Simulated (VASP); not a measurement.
# LuIO (P4/nmm) in VASP: a series of runs

The runs below take LuIO through single point, relaxation of cell and atoms, with LDA.

Program: VASP 6.6.1. These are calculated values, not measurements. Logs are shortened: lines on timing, memory, paths and dates and some standing lists are left out, and cuts for length are marked.

## Step 1: The cell of the first run

It takes space group P4/nmm (No. 129, tetragonal). The conventional cell has a = 3.781 Å, b = 3.781 Å, c = 8.960 Å, α = 90.00°, β = 90.00°, γ = 90.00°. Lu (site symmetry 4mm) has 4 O at 2.17 Å within 2.9 Å. Within 4.3 Å of I (site symmetry 4mm) lie 5 Lu at 3.25 to 3.96 Å and 4 O at 3.46 Å and 8 I at 3.78 to 4.14 Å. Within 2.9 Å of O (site symmetry -4m2) lie 4 Lu at 2.17 Å and 4 O at 2.67 Å.

## Step 2: Single point, LDA

File INCAR:

```
SYSTEM = LuIO
ALGO     = Normal         ! electronic algorithm
EDIFF    = 1E-6           ! SCF threshold, eV
ENCUT    = 520            ! plane-wave cutoff, eV
GGA      = CA             ! functional
ISIF     = 2              ! what is computed and relaxed
ISMEAR   = 0              ! smearing method
LASPH    = .True.         ! aspherical terms in the spheres
LCHARG   = .False.        ! write CHGCAR
LREAL    = .False.        ! projectors in reciprocal space
LWAVE    = .False.        ! write WAVECAR
NBANDS   = 47             ! bands
NELM     = 100            ! most SCF steps
PREC     = Accurate       ! precision mode
SIGMA    = 0.02           ! smearing width, eV
```

File KPOINTS:

```
k-points
0
Gamma
  6 6 4
  0 0 0
```

File POSCAR:

```
LuIO
1.0
    3.7812666946      0.0000000000      0.0000000000
    0.0000000000      3.7812666946      0.0000000000
    0.0000000000      0.0000000000      8.9598336547
Lu I O
2 2 2
Direct
    0.0000000000      0.5000000000      0.3818235282
    0.5000000000      0.0000000000      0.6181764718
    0.5000000000      0.0000000000      0.1765536179
    0.0000000000      0.5000000000      0.8234463821
    0.0000000000      0.0000000000      0.5000000000
    0.5000000000      0.5000000000      0.5000000000
```

Potentials or basis: VASP PAW PBE potentials, release 64 (Lu, I, O).

Started as:

```console
$ cat potpaw_PBE.64/Lu/POTCAR potpaw_PBE.64/I/POTCAR potpaw_PBE.64/O/POTCAR > POTCAR
$ mpirun -np 1 vasp_std > vasp.out
```

OUTCAR:

```text
SYSTEM = LuIO
   EDIFF = 1E-6
   ENCUT = 520
   GGA = CA
   ISIF = 2
   ISMEAR = 0
   LASPH = .True.
   LREAL = .False.
   NELM = 100
   PREC = Accurate

 ion  position               nearest neighbor table
   1  0.000  0.500  0.382-   5 2.17   6 2.17   5 2.17   6 2.17   3 3.25   3 3.25   3 3.25   3 3.25
                             2 3.41   2 3.41   2 3.41   2 3.41
   2  0.500  0.000  0.618-   5 2.17   6 2.17   6 2.17   5 2.17   4 3.25   4 3.25   4 3.25   4 3.25
                             1 3.41   1 3.41   1 3.41   1 3.41
   3  0.500  0.000  0.177-   1 3.25   1 3.25   1 3.25   1 3.25
   4  0.000  0.500  0.823-   2 3.25   2 3.25   2 3.25   2 3.25
   5  0.000  0.000  0.500-   1 2.17   2 2.17   1 2.17   2 2.17
   6  0.500  0.500  0.500-   1 2.17   2 2.17   2 2.17   1 2.17

  LATTYP: Found a simple tetragonal cell.
 ALAT       =     3.7812666946
 C/A-ratio  =     2.3695323230

  Lattice vectors:

 A1 = (   3.7812666946,   0.0000000000,   0.0000000000)
 A2 = (   0.0000000000,   3.7812666946,   0.0000000000)
 A3 = (   0.0000000000,   0.0000000000,   8.9598336547)

Analysis of symmetry for initial positions (statically):
=====================================================================
 Subroutine PRICEL returns:
 Original cell was already a primitive cell.

 Routine SETGRP: Setting up the symmetry group for a
 simple tetragonal supercell.

 Subroutine GETGRP returns: Found 16 space group operations
 (whereof  8 operations were pure point group operations)
 out of a pool of 16 trial point group operations.

The static configuration has the point symmetry D_2d.
 The point group associated with its full space group is D_4h.

Analysis of symmetry for dynamics (positions and initial velocities):
=====================================================================
 Subroutine PRICEL returns:
 Original cell was already a primitive cell.

 Routine SETGRP: Setting up the symmetry group for a
 simple tetragonal supercell.

 Subroutine GETGRP returns: Found 16 space group operations
 (whereof  8 operations were pure point group operations)
 out of a pool of 16 trial point group operations.

The dynamic configuration has the point symmetry D_2d.
 The point group associated with its full space group is D_4h.

 Subroutine INISYM returns: Found 16 space group operations
 (whereof  8 operations are pure point group operations),
 and found     1 'primitive' translations

----------------------------------------------------------------------------------------

                                     Primitive cell

  volume of cell :     128.1075

  direct lattice vectors                    reciprocal lattice vectors
     3.781266695  0.000000000  0.000000000     0.264461642  0.000000000  0.000000000
     0.000000000  3.781266695  0.000000000     0.000000000  0.264461642  0.000000000
     0.000000000  0.000000000  8.959833655     0.000000000  0.000000000  0.111609215

  length of vectors
     3.781266695  3.781266695  8.959833655     0.264461642  0.264461642  0.111609215

  position of ions in fractional coordinates (direct lattice)
     0.000000000  0.500000000  0.381823528
     0.500000000  0.000000000  0.618176472
     0.500000000  0.000000000  0.176553618
     0.000000000  0.500000000  0.823446382
     0.000000000  0.000000000  0.500000000
     0.500000000  0.500000000  0.500000000

  ion indices of the primitive-cell ions
   primitive index   ion index
                 1           1
                 2           2
                 3           3
                 4           4
                 5           5
                 6           6

----------------------------------------------------------------------------------------

 KPOINTS: k-points

Automatic generation of k-mesh.
 Grid dimensions read from file:
 generate k-points for:    6    6    4

 Generating k-lattice:

  Cartesian coordinates                     Fractional coordinates (reciprocal lattice)
     0.044076940  0.000000000  0.000000000     0.166666667  0.000000000  0.000000000
[... 46 lines left out ...]
   AEXX    =    0.0000 exact exchange contribution
   IVDW    =     0    specifies the selected vdW correction
   LEPSILON=     F    determine dielectric tensor
   LRPA    =     F    only Hartree local field effects (RPA)
 non-spin polarized calculation
 Gauss-broadening in eV      SIGMA  =   0.02
  energy-cutoff  :      520.00
  volume of cell :      128.11
 maximum number of plane-waves:      3492
   NGX = 15   NGY = 15   NGZ = 33

 number of electron      76.0000019 magnetization

 Free energy of the ion-electron system (eV)
  ---------------------------------------------------
  ext. energy  EPLUGINS =         0.00000000
  ---------------------------------------------------
  free energy    TOTEN  =       -42.29963971 eV

  energy without entropy =      -42.29963971  energy(sigma->0) =      -42.29963971

 E-fermi :   3.4633     XC(G=0): -10.6119

 val. band max:        3.3167536179   @ k =   0.3333   0.0000   0.0000
 cond. band min:       6.3533610667   @ k =   0.5000   0.5000   0.0000
 fundamental gap:      3.0366074488
 Fermi energy:         3.4632998902

 k-point     1 :       0.0000    0.0000    0.0000
  band No.  band energies     occupation
      1     -51.0732      2.00000
      2     -51.0402      2.00000
      3     -22.5044      2.00000
      4     -22.0806      2.00000
      5     -22.0806      2.00000
      6     -22.0055      2.00000
[... 39 lines left out ...]
     46      10.7534      0.00000
     47      10.8855      0.00000

 k-point     2 :       0.1667    0.0000    0.0000
  band No.  band energies     occupation
      1     -51.0699      2.00000
      2     -51.0414      2.00000
      3     -22.5087      2.00000
      4     -22.1952      2.00000
      5     -22.0632      2.00000
      6     -21.9769      2.00000
[... 39 lines left out ...]
     46      10.2354      0.00000
     47      10.3878      0.00000

 k-point     3 :       0.3333    0.0000    0.0000
  band No.  band energies     occupation
      1     -51.0618      2.00000
      2     -51.0453      2.00000
      3     -22.5239      2.00000
      4     -22.3811      2.00000
      5     -22.0180      2.00000
      6     -21.9733      2.00000
[... 1039 lines left out ...]
     46       9.9829      0.00000
     47      10.0184      0.00000

 k-point    24 :       0.5000    0.0000    0.5000
  band No.  band energies     occupation
      1     -51.0525      2.00000
      2     -51.0525      2.00000
      3     -22.5034      2.00000
      4     -22.5034      2.00000
      5     -21.9823      2.00000
      6     -21.9823      2.00000
[... 39 lines left out ...]
     46       8.9389      0.00000
     47       9.7942      0.00000

 [... further k-points ...]

------------------------ aborting loop because EDIFF is reached ----------------------------------------

  FORCE on cell =-STRESS in cart. coord.  units (eV):
  Direction    XX          YY          ZZ          XY          YZ          ZX
  --------------------------------------------------------------------------------------
  -------------------------------------------------------------------------------------
  Total        0.7207132      0.7207132      0.4577297      0.0000000      0.0000000      0.0000000
  in kB        9.0136046      9.0136046      5.7245993      0.0000000      0.0000000      0.0000000
  external PRESSURE =       7.9172695 kB  Pullay stress =       0.0000000 kB

 VOLUME and BASIS-vectors are now :
 -----------------------------------------------------------------------------
  energy-cutoff  :      520.00
  volume of cell :      128.11
      direct lattice vectors                 reciprocal lattice vectors
     3.781266695  0.000000000  0.000000000     0.264461642  0.000000000  0.000000000
     0.000000000  3.781266695  0.000000000     0.000000000  0.264461642  0.000000000
     0.000000000  0.000000000  8.959833655     0.000000000  0.000000000  0.111609215

 POSITION                                       TOTAL-FORCE (eV/Angst)
 -----------------------------------------------------------------------------------
      0.00000      1.89063      3.42108         0.000000      0.000000     -0.173299
      1.89063      0.00000      5.53876        -0.000000      0.000000      0.173299
      1.89063      0.00000      1.58189         0.000000      0.000000     -0.029644
      0.00000      1.89063      7.37794         0.000000     -0.000000      0.029644
      0.00000      0.00000      4.47992         0.000000      0.000000      0.000000
      1.89063      1.89063      4.47992         0.000000     -0.000000      0.000000
 -----------------------------------------------------------------------------------
    total drift:                                0.000000     -0.000000      0.000000

  FREE ENERGIE OF THE ION-ELECTRON SYSTEM (eV)
  ---------------------------------------------------
  free  energy   TOTEN  =       -42.2996397070 eV

  energy  without entropy=      -42.2996397070  energy(sigma->0) =      -42.29963971
```

Wall time 1.8 min (1 thread of Intel Xeon 6975P-C (Granite Rapids), shared host); peak memory 0.29 GiB.

Results:

| Property | Result |
| --- | --- |
| Free energy | -42.2996 eV |
| Pressure | 0.8 GPa |
| Largest force | 0.173 eV/Å |
| Band gap on the k mesh | 3.04 eV (least direct gap 3.27 eV) |

Forces on the atoms (eV/Å):
```
Lu   0.000  0.000 -0.173
Lu   0.000  0.000  0.173
I    0.000  0.000 -0.030
I    0.000  0.000  0.030
O    0.000  0.000  0.000
O    0.000  0.000  0.000
```

Levels at points of the mesh, in eV from the valence-band top:
```
           k point  band 36  band 37  band 38  band 39  band 40  band 41
(0.00, 0.00, 0.00)    -0.42    -0.16    -0.16     3.11     3.76     4.30
(0.50, 0.00, 0.00)    -1.58    -0.09    -0.09     4.77     4.77     4.88
(0.50, 0.50, 0.00)    -1.85    -1.20    -1.20     3.04     3.04     4.41
(0.00, 0.00, 0.50)    -0.49    -0.35    -0.35     3.39     3.70     4.31
(0.50, 0.00, 0.50)    -1.30    -0.08    -0.08     4.61     4.61     4.95
(0.50, 0.50, 0.50)    -1.85    -1.15    -1.15     3.06     3.06     4.53
```

Caveat: the PAW data sets were made with another functional, which shifts forces and pressure a little; spin-orbit coupling is left out, which moves the levels of the heavy elements. A k mesh can miss the band edges.

## Step 3: Relaxation of cell and atoms, LDA

This run uses another cell than the first one, of 22.80 Å³/atom.

File INCAR:

```
ALGO = Normal
EDIFF = 1E-6
EDIFFG = -0.002
ENCUT = 600
GGA = CA
IBRION = 2
ISIF = 3
ISMEAR = 0
LASPH = True
LCHARG = False
LREAL = False
LWAVE = False
NELM = 100
NSW = 100
PREC = Accurate
SIGMA = 0.02
```

File KPOINTS:

```
k-points
0
Gamma
  6 6 4
```

File POSCAR:

```
LuIO
1.0
    3.8585000000      0.0000000000      0.0000000000
    0.0000000000      3.8585000000      0.0000000000
    0.0000000000      0.0000000000      9.1890000000
Lu I O
2 2 2
Direct
    0.0000000000      0.5000000000      0.3838600000
    0.5000000000      0.0000000000      0.6161400000
    0.5000000000      0.0000000000      0.1791800000
    0.0000000000      0.5000000000      0.8208200000
    0.0000000000      0.0000000000      0.5000000000
    0.5000000000      0.5000000000      0.5000000000
```

Potentials or basis: VASP PAW PBE potentials, release 64 (Lu, I, O).

Started as:

```console
$ cat potpaw_PBE.64/Lu/POTCAR potpaw_PBE.64/I/POTCAR potpaw_PBE.64/O/POTCAR > POTCAR
$ mpirun -np 1 vasp_std > vasp.out
```

Run time: 72 min. Hardware: 1 thread of Intel Xeon 6975P-C (Granite Rapids), shared host; peak memory 0.38 GiB.

Results (log left out):

```yaml
Free_energy: -42.3116 eV
Relaxed_volume: 21.42 Å³/atom
Relaxed_cell: a = 3.791 Å, b = 3.791 Å, c = 8.939 Å, α = 90.00°, β = 90.00°, γ = 90.00°
Space_group_after_relaxing_to_0.1_Å: P4/nmm (No. 129)
Energy_gained_by_relaxing: 14.3 meV/atom
Ionic_steps: 67
Pressure_after_relaxing: 0.0 GPa
Band_gap_on_the_k_mesh: 3.06 eV (least direct gap 3.26 eV)
```

The path:
```
step  energy change (eV)  largest force (eV/Å)  pressure (GPa)  volume (Å³)
   1              0.0000                0.3811           -3.99       136.81
   3             -0.0762                0.2928           -0.17       131.35
   5             -0.0819                0.1238           -0.04       130.59
   7             -0.0827                0.0570            0.08       130.19
   9             -0.0827                0.0520            0.03       130.23
  11             -0.0831                0.0489           -0.06       130.22
  13             -0.0839                0.0335           -0.31       130.16
  15             -0.0845                0.0249           -0.21       129.86
  17             -0.0851                0.0587           -0.01       129.36
  19             -0.0856                0.0509           -0.02       129.01
  21             -0.0856                0.0463           -0.13       128.72
  23             -0.0857                0.0369            0.01       128.45
  25             -0.0857                0.0378           -0.05       128.47
  27             -0.0858                0.0201           -0.03       128.47
  29             -0.0859                0.0079           -0.01       128.49
  31             -0.0859                0.0078           -0.01       128.48
  33             -0.0859                0.0025            0.02       128.40
  35             -0.0859                0.0057           -0.06       128.45
  37             -0.0859                0.0035           -0.01       128.46
  39             -0.0859                0.0025            0.02       128.47
  41             -0.0859                0.0039            0.01       128.48
  43             -0.0859                0.0099            0.09       128.54
  45             -0.0859                0.0129           -0.20       128.57
  47             -0.0859                0.0102           -0.05       128.55
  49             -0.0859                0.0074           -0.02       128.51
  51             -0.0859                0.0103            0.05       128.44
  53             -0.0859                0.0070            0.00       128.46
  55             -0.0859                0.0036            0.04       128.49
  57             -0.0859                0.0057           -0.10       128.55
  59             -0.0859                0.0044           -0.05       128.50
  61             -0.0859                0.0035           -0.06       128.50
  63             -0.0859                0.0039            0.01       128.50
  65             -0.0859                0.0025           -0.01       128.50
  67             -0.0859                0.0015           -0.01       128.50
```

Final structure:
```cif
data_structure
_symmetry_space_group_name_H-M 'P 1'
_symmetry_Int_Tables_number 1
_cell_length_a 3.7915
_cell_length_b 3.7915
_cell_length_c 8.9392
_cell_angle_alpha 90.000
_cell_angle_beta 90.000
_cell_angle_gamma 90.000
_cell_volume 128.50
loop_
_atom_site_label
_atom_site_type_symbol
_atom_site_fract_x
_atom_site_fract_y
_atom_site_fract_z
_atom_site_occupancy
Lu1 Lu 0.00000 0.50000 0.38093 1
Lu2 Lu 0.50000 0.00000 0.61907 1
I1 I 0.50000 0.00000 0.17525 1
I2 I 0.00000 0.50000 0.82475 1
O1 O 0.00000 0.00000 0.50000 1
O2 O 0.50000 0.50000 0.50000 1
```

Levels at points of the mesh, in eV from the valence-band top:
```csv
k point,band 34,band 35,band 36,band 37,band 38,band 39,band 40,band 41,band 42,band 43
"(0.00, 0.00, 0.00)",-0.70,-0.70,-0.38,-0.15,-0.15,3.10,3.74,4.29,4.33,5.46
"(0.50, 0.00, 0.00)",-2.25,-1.55,-1.55,-0.09,-0.09,4.76,4.76,4.87,4.87,5.63
"(0.50, 0.50, 0.00)",-1.83,-1.81,-1.81,-1.19,-1.19,3.06,3.06,4.42,4.42,5.31
"(0.00, 0.00, 0.50)",-1.54,-0.50,-0.50,-0.34,-0.34,3.39,3.69,4.33,4.43,5.63
"(0.50, 0.00, 0.50)",-2.36,-1.26,-1.26,-0.09,-0.09,4.60,4.60,4.96,4.96,5.51
"(0.50, 0.50, 0.50)",-1.94,-1.81,-1.81,-1.14,-1.14,3.07,3.07,4.53,4.53,5.00
```

Caveat: the PAW data sets were made with another functional, which shifts forces and pressure a little; spin-orbit coupling is left out, which moves the levels of the heavy elements.

## Step 4: Single point, LDA

This run uses another cell than the first one, of 22.80 Å³/atom.

File INCAR:

```
ALGO = Normal
EDIFF = 1E-7
ENCUT = 520
GGA = CA
ISIF = 2
ISMEAR = 0
LASPH = True
LCHARG = True
LELF = True
LREAL = False
LVHAR = True
LWAVE = False
NBANDS = 47
NELM = 100
PREC = Accurate
SIGMA = 0.1
```

File KPOINTS:

```
k-points
0
Gamma
  6 6 2
```

POSCAR is that of step 3.

Started as:

```console
$ cat potpaw_PBE.64/Lu/POTCAR potpaw_PBE.64/I/POTCAR potpaw_PBE.64/O/POTCAR > POTCAR
$ mpirun -np 1 vasp_std > vasp.out
```

It took 1.8 min on 1 thread of Intel Xeon 6975P-C (Granite Rapids), shared host; peak memory 0.27 GiB.

Results (log left out):

```yaml
Free_energy: -42.2224 eV
Pressure: -3.9 GPa
Largest_force: 0.380 eV/Å
Band_gap_on_the_k_mesh: 3.08 eV (least direct gap 3.27 eV)
```

Forces on the atoms (eV/Å):
```
Lu   0.000  0.000  0.380
Lu   0.000  0.000 -0.380
I    0.000  0.000  0.206
I    0.000  0.000 -0.206
O    0.000  0.000  0.000
O    0.000  0.000  0.000
```

Stress tensor (GPa, compression positive):
```
-4.39  0.00  0.00
 0.00 -4.39  0.00
 0.00  0.00 -3.03
```

Levels at points of the mesh, in eV from the valence-band top:
```csv
k point,band 35,band 36,band 37,band 38,band 39,band 40,band 41,band 42
"(0.00, 0.00, 0.00)",-0.60,-0.41,-0.17,-0.17,3.10,3.52,4.24,4.39
"(0.50, 0.00, 0.00)",-1.43,-1.43,-0.06,-0.06,4.69,4.69,4.79,4.79
"(0.50, 0.50, 0.00)",-1.76,-1.76,-1.07,-1.07,3.08,3.08,4.45,4.45
"(0.00, 0.00, 0.50)",-0.43,-0.43,-0.33,-0.33,3.28,3.69,4.24,4.49
"(0.50, 0.00, 0.50)",-1.19,-1.19,-0.05,-0.05,4.53,4.53,4.84,4.84
"(0.50, 0.50, 0.50)",-1.83,-1.83,-1.03,-1.03,3.11,3.11,4.57,4.57
```

Caveat: the cell stands under tension; the PAW data sets were made with another functional, which shifts forces and pressure a little; spin-orbit coupling is left out, which moves the levels of the heavy elements. A k mesh can miss the band edges.

## Step 5: The runs side by side

```tsv
task	cell	k mesh	cutoff (eV)	smearing	gap on the mesh (eV)	pressure (GPa)	largest force (eV/Å)
single point	a = 3.781, b = 3.781, c = 8.960 Å, 6 atoms, atomic positions A	6 × 6 × 4	520	gaussian 0.02 eV	3.04	0.8	0.17
relaxation of cell and atoms	relaxed from a = 3.858, b = 3.858, c = 9.189 Å, 6 atoms, atomic positions B	6 × 6 × 4	600	gaussian 0.02 eV	3.06	0.0	-
single point	a = 3.858, b = 3.858, c = 9.189 Å, 6 atoms, atomic positions B	6 × 6 × 2	520	gaussian 0.1 eV	3.08	-3.9	0.38
```

Alike in all rows: level LDA; potentials or basis VASP PAW PBE potentials, release 64 (Lu, I, O); no spin polarisation.

Caveats: the PAW data sets were made with another functional, which shifts forces and pressure a little; spin-orbit coupling is left out, which moves the levels of the heavy elements; the cell stands under tension (at least some runs).

Total energies depend on the potentials used, so only differences within one code and one set of settings carry meaning.
